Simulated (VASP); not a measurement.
# Cu2O (Pn-3m): band edges, masses and strain, part 7 of 8

Aim: the gap of Cu2O, the masses at its band edges and their response to strain. The start is a cell from a database of measured crystal structures.

VASP 6.6.1, plane waves and PAW; the level of theory is named at each step.

So far, least gap on mesh and path (eV): step 3 (bands on a dense mesh) 0.491; step 6 (bands on the mesh of the strain series) 0.491; step 8 (bands of the strained cell, strain hydrostatic -0.5 %) 0.525; step 10 (bands of the strained cell, strain hydrostatic 0.5 %) 0.457.

The database entry behind the starting cell differs from later determinations by our own check (0.1 to 0.3 % short, probably kX units), so it need not match the best structure at ambient conditions.

## 14. Bands of the strained cell, strain along x 0.5 %

Level of this step: PBEsol; plane waves and PAW (Cu, O) (VASP).

INCAR reads:

```
SYSTEM = Cu2O
PREC = Accurate
ENCUT = 520
EDIFF = 1E-06
NELM = 100
ISMEAR = 0
SIGMA = 0.02
LREAL = .FALSE.
ALGO = Normal
GGA = PS
NBANDS = 44
LORBIT = 11
LWAVE = .FALSE.
LCHARG = .FALSE.
KPAR = 4
ISIF = 2
```

POSCAR reads:

```
Cu2O
1.0
    4.2813000000      0.0000000000      0.0000000000
    0.0000000000      4.2600000000      0.0000000000
    0.0000000000      0.0000000000      4.2600000000
Cu O
4 2
Direct
    0.2500000000      0.2500000000      0.2500000000
    0.2500000000      0.7500000000      0.7500000000
    0.7500000000      0.7500000000      0.2500000000
    0.7500000000      0.2500000000      0.7500000000
    0.0000000000      0.0000000000      0.0000000000
    0.5000000000      0.5000000000      0.5000000000
```

KPOINTS reads:

```
Automatic mesh
0
Gamma
6 6 6
0 0 0
```

KPOINTS_OPT reads:

```
Line mode
16
Line-mode
Reciprocal
  0.00000000   0.00000000   0.00000000 GAMMA
  0.00000000   0.00000000   0.50000000 X

  0.00000000   0.00000000   0.50000000 X
  0.00000000   0.50000000   0.50000000 M

  0.00000000   0.50000000   0.50000000 M
  0.00000000   0.00000000   0.00000000 GAMMA

  0.00000000   0.00000000   0.00000000 GAMMA
  0.50000000   0.00000000   0.00000000 Z

  0.50000000   0.00000000   0.00000000 Z
  0.50000000   0.00000000   0.50000000 R

  0.50000000   0.00000000   0.50000000 R
  0.50000000   0.50000000   0.50000000 A

  0.50000000   0.50000000   0.50000000 A
  0.50000000   0.00000000   0.00000000 Z

  0.00000000   0.00000000   0.50000000 X
  0.50000000   0.00000000   0.50000000 R

  0.00000000   0.50000000   0.50000000 M
  0.50000000   0.50000000   0.50000000 A
```

The projector-augmented-wave data sets are Cu and O (PBE family, release 64).

Launch:

```bash
> mpirun -np 4 vasp_std
```

Log:

```text
[... set-up lines as in an earlier step ...]
 entering main loop
       N       E                     dE             d eps       ncg     rms          rms(c)
DAV:   1     0.558703502631E+03    0.55870E+03   -0.23703E+04  3560   0.201E+03
DAV:   2     0.643684253197E+02   -0.49434E+03   -0.45452E+03  3520   0.412E+02
DAV:   3    -0.304025260034E+02   -0.94771E+02   -0.87913E+02  3768   0.190E+02
DAV:   4    -0.361401683550E+02   -0.57376E+01   -0.56556E+01  4892   0.565E+01
[...]
DAV:  12    -0.299254496003E+02    0.65071E-04   -0.24847E-04  4912   0.170E-01    0.157E-02
DAV:  13    -0.299254502949E+02   -0.69463E-06   -0.54099E-05  4972   0.920E-02    0.644E-03
DAV:  14    -0.299254500286E+02    0.26631E-06   -0.46269E-06  3696   0.315E-02
   1 F= -.29925450E+02 E0= -.29925450E+02  d E =-.106260E-34
 Start KPOINTS_OPT (optional k-point list driver)
k-point batch [1-40\144]
       N       E                     dE             ncg
DAV:   1     0.236915835562E+05   -0.22470E+05     3552
DAV:   2     0.472983434132E+04   -0.18962E+05     3520
DAV:   3     0.109811596266E+04   -0.36317E+04     3776
DAV:   4     0.877315459848E+03   -0.22080E+03     4680
[...]
DAV:   8     0.874455638758E+03   -0.10688E-03     4028
DAV:   9     0.874455633288E+03   -0.54698E-05     2964
DAV:  10     0.874455632556E+03   -0.73217E-06     2328
[...]
k-point batch [121-144\144]
       N       E                     dE             ncg
DAV:   1     0.358897006525E+05   -0.29665E+05     2148
DAV:   2     0.245434245854E+05   -0.11346E+05     2112
DAV:   3     0.223751740576E+05   -0.21683E+04     2284
DAV:   4     0.222528114989E+05   -0.12236E+03     2772
[...]
DAV:   8     0.222512958213E+05   -0.56508E-04     2268
DAV:   9     0.222512958184E+05   -0.29090E-05     1864
DAV:  10     0.222512958180E+05   -0.42680E-06     1380
```

It took 53 s on 4 MPI ranks of AMD EPYC 9R45, shared host; peak memory 1.1 GiB; 3.5 min of CPU time.

OUTCAR, selected parts (step 14):

```text
  Total       -1.4330350     -1.3856704     -1.3856704     -0.0000000      0.0000000      0.0000000
  in kB      -29.5510237    -28.5743039    -28.5743039     -0.0000000      0.0000000      0.0000000
  external PRESSURE =     -28.8998772 kB  Pullay stress =       0.0000000 kB

 POSITION                                       TOTAL-FORCE (eV/Angst)
 -----------------------------------------------------------------------------------
      1.07032      1.06500      1.06500         0.000000      0.000000     -0.000000
      1.07032      3.19500      3.19500         0.000000     -0.000000      0.000000
      3.21097      3.19500      1.06500        -0.000000     -0.000000      0.000000
      3.21097      1.06500      3.19500        -0.000000      0.000000      0.000000
      0.00000      0.00000      0.00000         0.000000      0.000000     -0.000000
      2.14065      2.13000      2.13000         0.000000      0.000000     -0.000000
 -----------------------------------------------------------------------------------
    total drift:                               -0.000000      0.000000      0.000000

  FREE ENERGIE OF THE ION-ELECTRON SYSTEM (eV)
  ---------------------------------------------------
  free  energy   TOTEN  =       -29.9254500286 eV

  energy  without entropy=      -29.9254500286  energy(sigma->0) =      -29.92545003

[... 2 parts as in an earlier step ...]

[... 1 further part left out ...]
[key lines of the parts left out:]
E-fermi :   4.7266
```

Electronic bands along the path, in eV, zero at the valence-band top; v1 is the highest filled band, c1 the lowest empty one:

```
          point     v4     v3     v2     v1    c1    c2    c3    c4
              Γ  -1.56  -0.01   0.00   0.00  0.48  1.17  1.21  7.81
0.47 of the way  -1.56  -1.27  -0.14  -0.13  0.94  1.99  2.49  7.14
              X  -1.18  -1.18  -0.41  -0.41  2.21  2.21  4.18  4.18
0.53 of the way  -1.24  -1.24  -0.56  -0.56  2.16  2.16  3.85  3.85
              M  -1.20  -1.20  -0.66  -0.66  1.85  1.85  3.81  3.81
0.53 of the way  -1.51  -1.19  -0.55  -0.26  1.32  2.45  3.03  5.60
              Γ  -1.56  -0.01   0.00   0.00  0.48  1.17  1.21  7.81
0.53 of the way  -1.52  -1.46  -0.17  -0.17  1.07  2.23  2.60  6.72
              Z  -1.18  -1.18  -0.40  -0.40  2.21  2.21  4.18  4.18
0.47 of the way  -1.23  -1.23  -0.53  -0.53  2.20  2.20  3.88  3.88
              R  -1.20  -1.20  -0.66  -0.66  1.85  1.85  3.80  3.80
0.47 of the way  -0.98  -0.98  -0.86  -0.60  1.69  3.30  3.31  3.34
              A  -1.02  -0.57  -0.57  -0.57  2.38  2.41  2.41  4.82
0.53 of the way  -1.31  -1.11  -0.68  -0.57  2.27  2.77  3.13  4.41
              Z  -1.18  -1.18  -0.40  -0.40  2.21  2.21  4.18  4.18
      jump to X  -1.18  -1.18  -0.41  -0.41  2.21  2.21  4.18  4.18
0.53 of the way  -1.24  -1.24  -0.56  -0.56  2.16  2.16  3.84  3.84
              R  -1.20  -1.20  -0.66  -0.66  1.85  1.85  3.80  3.80
      jump to M  -1.20  -1.20  -0.66  -0.66  1.85  1.85  3.81  3.81
0.53 of the way  -0.91  -0.91  -0.90  -0.59  1.77  3.17  3.17  3.54
              A  -1.02  -0.57  -0.57  -0.57  2.38  2.41  2.41  4.82
```

Of the projections kept (Cu, O), the largest for each band there; the rest of the weight can lie on other orbitals:

```
point       v4       v3       v2       v1       c1       c2       c3       c4
    Γ  Cu 1.00  Cu 0.86  Cu 0.86  Cu 0.86  Cu 0.87  Cu 1.00  Cu 1.00  Cu 0.63
    X  Cu 0.84  Cu 0.84  Cu 0.87  Cu 0.87  Cu 0.64  Cu 0.64  Cu 1.00  Cu 1.00
    M  Cu 0.84  Cu 0.84  Cu 0.87  Cu 0.87  Cu 0.88  Cu 0.88  Cu 0.51  Cu 0.51
    Γ  Cu 1.00  Cu 0.86  Cu 0.86  Cu 0.86  Cu 0.87  Cu 1.00  Cu 1.00  Cu 0.63
    Z  Cu 0.84  Cu 0.84  Cu 0.87  Cu 0.87  Cu 0.64  Cu 0.64  Cu 1.00  Cu 1.00
    R  Cu 0.84  Cu 0.84  Cu 0.87  Cu 0.87  Cu 0.88  Cu 0.88  Cu 0.51  Cu 0.51
```

Between step 6 and this run (strain along x 0.5 %) the value for the least gap on mesh and path moves from 0.491 eV to 0.475 eV.

## 15. Deformation of the gap

This step: gap under strain, PBEsol; plane waves and PAW (VASP 6.6.1).

The slopes are differences of the gaps above.

Derived from the runs above.

Linear strain along the axis, or along all three, without spin-orbit coupling; gaps are the least on mesh and path; a direction without two finished runs is left out; the two slopes differ by curvature, or where strain splits an edge or moves it to another point. Gap under strain:

```
     strain  gap at -0.5 % (eV)  gap unstrained (eV)  gap at +0.5 % (eV)  slope under compression (eV per unit strain)  slope under tension (eV per unit strain)
hydrostatic              0.5255               0.4907              0.4572                                         -6.96                                      -6.7
    along x              0.4938               0.4907              0.4752                                         -0.62                                      -3.1
```

## 16. Orbitals for bands with HSE06

This step: PBE; plane waves and PAW (Cu, O) (VASP 6.6.1).

The hybrid starts from PBE orbitals, which saves many expensive cycles.

INCAR reads:

```
SYSTEM = Cu2O
PREC = Accurate
ENCUT = 520
EDIFF = 1E-05
NELM = 100
ISMEAR = 0
SIGMA = 0.02
LREAL = .FALSE.
ALGO = Normal
GGA = PE
NBANDS = 34
LORBIT = 11
LWAVE = .TRUE.
LCHARG = .FALSE.
KPAR = 4
```

POSCAR: that of step 14 with these lines changed.

```diff
@@ -2,3 +2,3 @@
 1.0
-    4.2813000000      0.0000000000      0.0000000000
+    4.2600000000      0.0000000000      0.0000000000
     0.0000000000      4.2600000000      0.0000000000
```

KPOINTS reads:

```
Automatic mesh
0
Gamma
4 4 4
0 0 0
```

Launch:

```bash
> mpirun -np 4 vasp_std
```

Log:

```text
[banner, memory and clock lines left out]
running    4 mpi-ranks, on    1 nodes
 distrk:  each k-point on    1 cores,    4 groups
 distr:  one band on    1 cores,    1 groups

 POSCAR found type information on POSCAR CuO
 POSCAR found :  2 types and       6 ions
 LDA part: xc-table for (Slater+PW92), standard interpolation
 POSCAR, INCAR and KPOINTS ok, starting setup
 FFT: planning ... GRIDC
 FFT: planning ... GRID_SOFT
 FFT: planning ... GRID
 WAVECAR not read
 entering main loop
       N       E                     dE             d eps       ncg     rms          rms(c)
DAV:   1     0.535818576528E+03    0.53582E+03   -0.25890E+04   680   0.264E+03
DAV:   2     0.641560277240E+02   -0.47166E+03   -0.45733E+03   680   0.481E+02
DAV:   3    -0.264135412273E+02   -0.90570E+02   -0.87292E+02   944   0.228E+02
DAV:   4    -0.332723480433E+02   -0.68588E+01   -0.67546E+01  1032   0.688E+01
DAV:   5    -0.333558926433E+02   -0.83545E-01   -0.83449E-01   972   0.979E+00    0.184E+01
DAV:   6    -0.303562037370E+02    0.29997E+01   -0.60454E+01   928   0.145E+02    0.123E+01
DAV:   7    -0.271476124035E+02    0.32086E+01   -0.14768E+01   900   0.924E+01    0.324E+00
DAV:   8    -0.272427527724E+02   -0.95140E-01   -0.18520E+00   860   0.859E+00    0.162E+00
DAV:   9    -0.272171442408E+02    0.25609E-01   -0.10694E-01   914   0.455E+00    0.658E-01
DAV:  10    -0.272105410445E+02    0.66032E-02   -0.43818E-02   938   0.331E+00    0.300E-01
DAV:  11    -0.272092922368E+02    0.12488E-02   -0.92646E-03  1092   0.107E+00    0.865E-02
DAV:  12    -0.272091724419E+02    0.11979E-03   -0.11512E-03   934   0.352E-01    0.243E-02
DAV:  13    -0.272091842711E+02   -0.11829E-04   -0.16281E-04   860   0.171E-01    0.934E-03
DAV:  14    -0.272091825537E+02    0.17174E-05   -0.96336E-06   378   0.744E-02
   1 F= -.27209183E+02 E0= -.27209183E+02  d E =-.111766E-12
 writing wavefunctions
```

The job ended after 5.6 s (4 MPI ranks; peak memory 0.63 GiB).

From OUTCAR (step 16):

```text
   k-points           NKPTS =     10   k-points in BZ     NKDIM =     10   number of bands    NBANDS=     34

   NELECT =      56.0000    total number of electrons

 E-fermi :   4.8801

 k-point     1 :       0.0000    0.0000    0.0000
  band No.  band energies     occupation
    ...
     24       3.2015      2.00000
     25       3.2015      2.00000
     26       4.7857      2.00000
     27       4.7857      2.00000
     28       4.7857      2.00000
     29       5.3037      0.00000
     30       6.0256      0.00000
     31       6.0256      0.00000
     32      12.7224      0.00000
     33      12.7224      0.00000
    ...

  Total        2.1141359      2.1141359      2.1141359     -0.0000000      0.0000000     -0.0000000
  in kB       43.8141801     43.8141801     43.8141801     -0.0000000      0.0000000     -0.0000000
  external PRESSURE =      43.8141801 kB  Pullay stress =       0.0000000 kB

 POSITION                                       TOTAL-FORCE (eV/Angst)
 -----------------------------------------------------------------------------------
      1.06500      1.06500      1.06500         0.000000      0.000000      0.000000
      1.06500      3.19500      3.19500         0.000000     -0.000000     -0.000000
      3.19500      3.19500      1.06500        -0.000000      0.000000     -0.000000
      3.19500      1.06500      3.19500        -0.000000     -0.000000      0.000000
      0.00000      0.00000      0.00000         0.000000     -0.000000      0.000000
      2.13000      2.13000      2.13000        -0.000000     -0.000000      0.000000
 -----------------------------------------------------------------------------------
    total drift:                               -0.000000      0.000000      0.000000

  FREE ENERGIE OF THE ION-ELECTRON SYSTEM (eV)
  ---------------------------------------------------
  free  energy   TOTEN  =       -27.2091825537 eV

  energy  without entropy=      -27.2091825537  energy(sigma->0) =      -27.20918255

[... 7 parts as in an earlier step ...]

[... 9 further parts left out ...]
```

A gap read on the k-mesh alone can miss the band edges.

Numbers from this step:

* bands: 34
* irreducible k-points: 10
* symmetry operations: 48
* free energy (TOTEN): -27.21 eV
* Fermi energy: 4.880 eV
* pressure: 4.381 GPa
* gap on the k-mesh: 0.5180 eV
* least direct gap on the k-mesh: 0.5180 eV

At this level the gap is 0.52 eV on the k-mesh of the self-consistent run, which can miss the band edges.

[end of part 7 of 8]

[Lines on the potential files, build, host, timing and source positions are cut from VASP's logs without a mark.]

[Logs are printed without paths, hosts, clocks, repeated set-up lines and the standing remarks that a program may print on its own settings, such as how far it seeks lower states.]

[Hosts, paths, dates, database ids (printed as entryN), source tags and the programs' standing remarks are cut or masked in the printed files.]

[In band tables of VASP the shares of atoms and orbitals are scaled to a sum of 1 inside the atoms' spheres.]

[Gaps and slopes under strain along one axis are those of the sampled path and mesh points; where strain splits equal valleys, another of them can be the edge.]
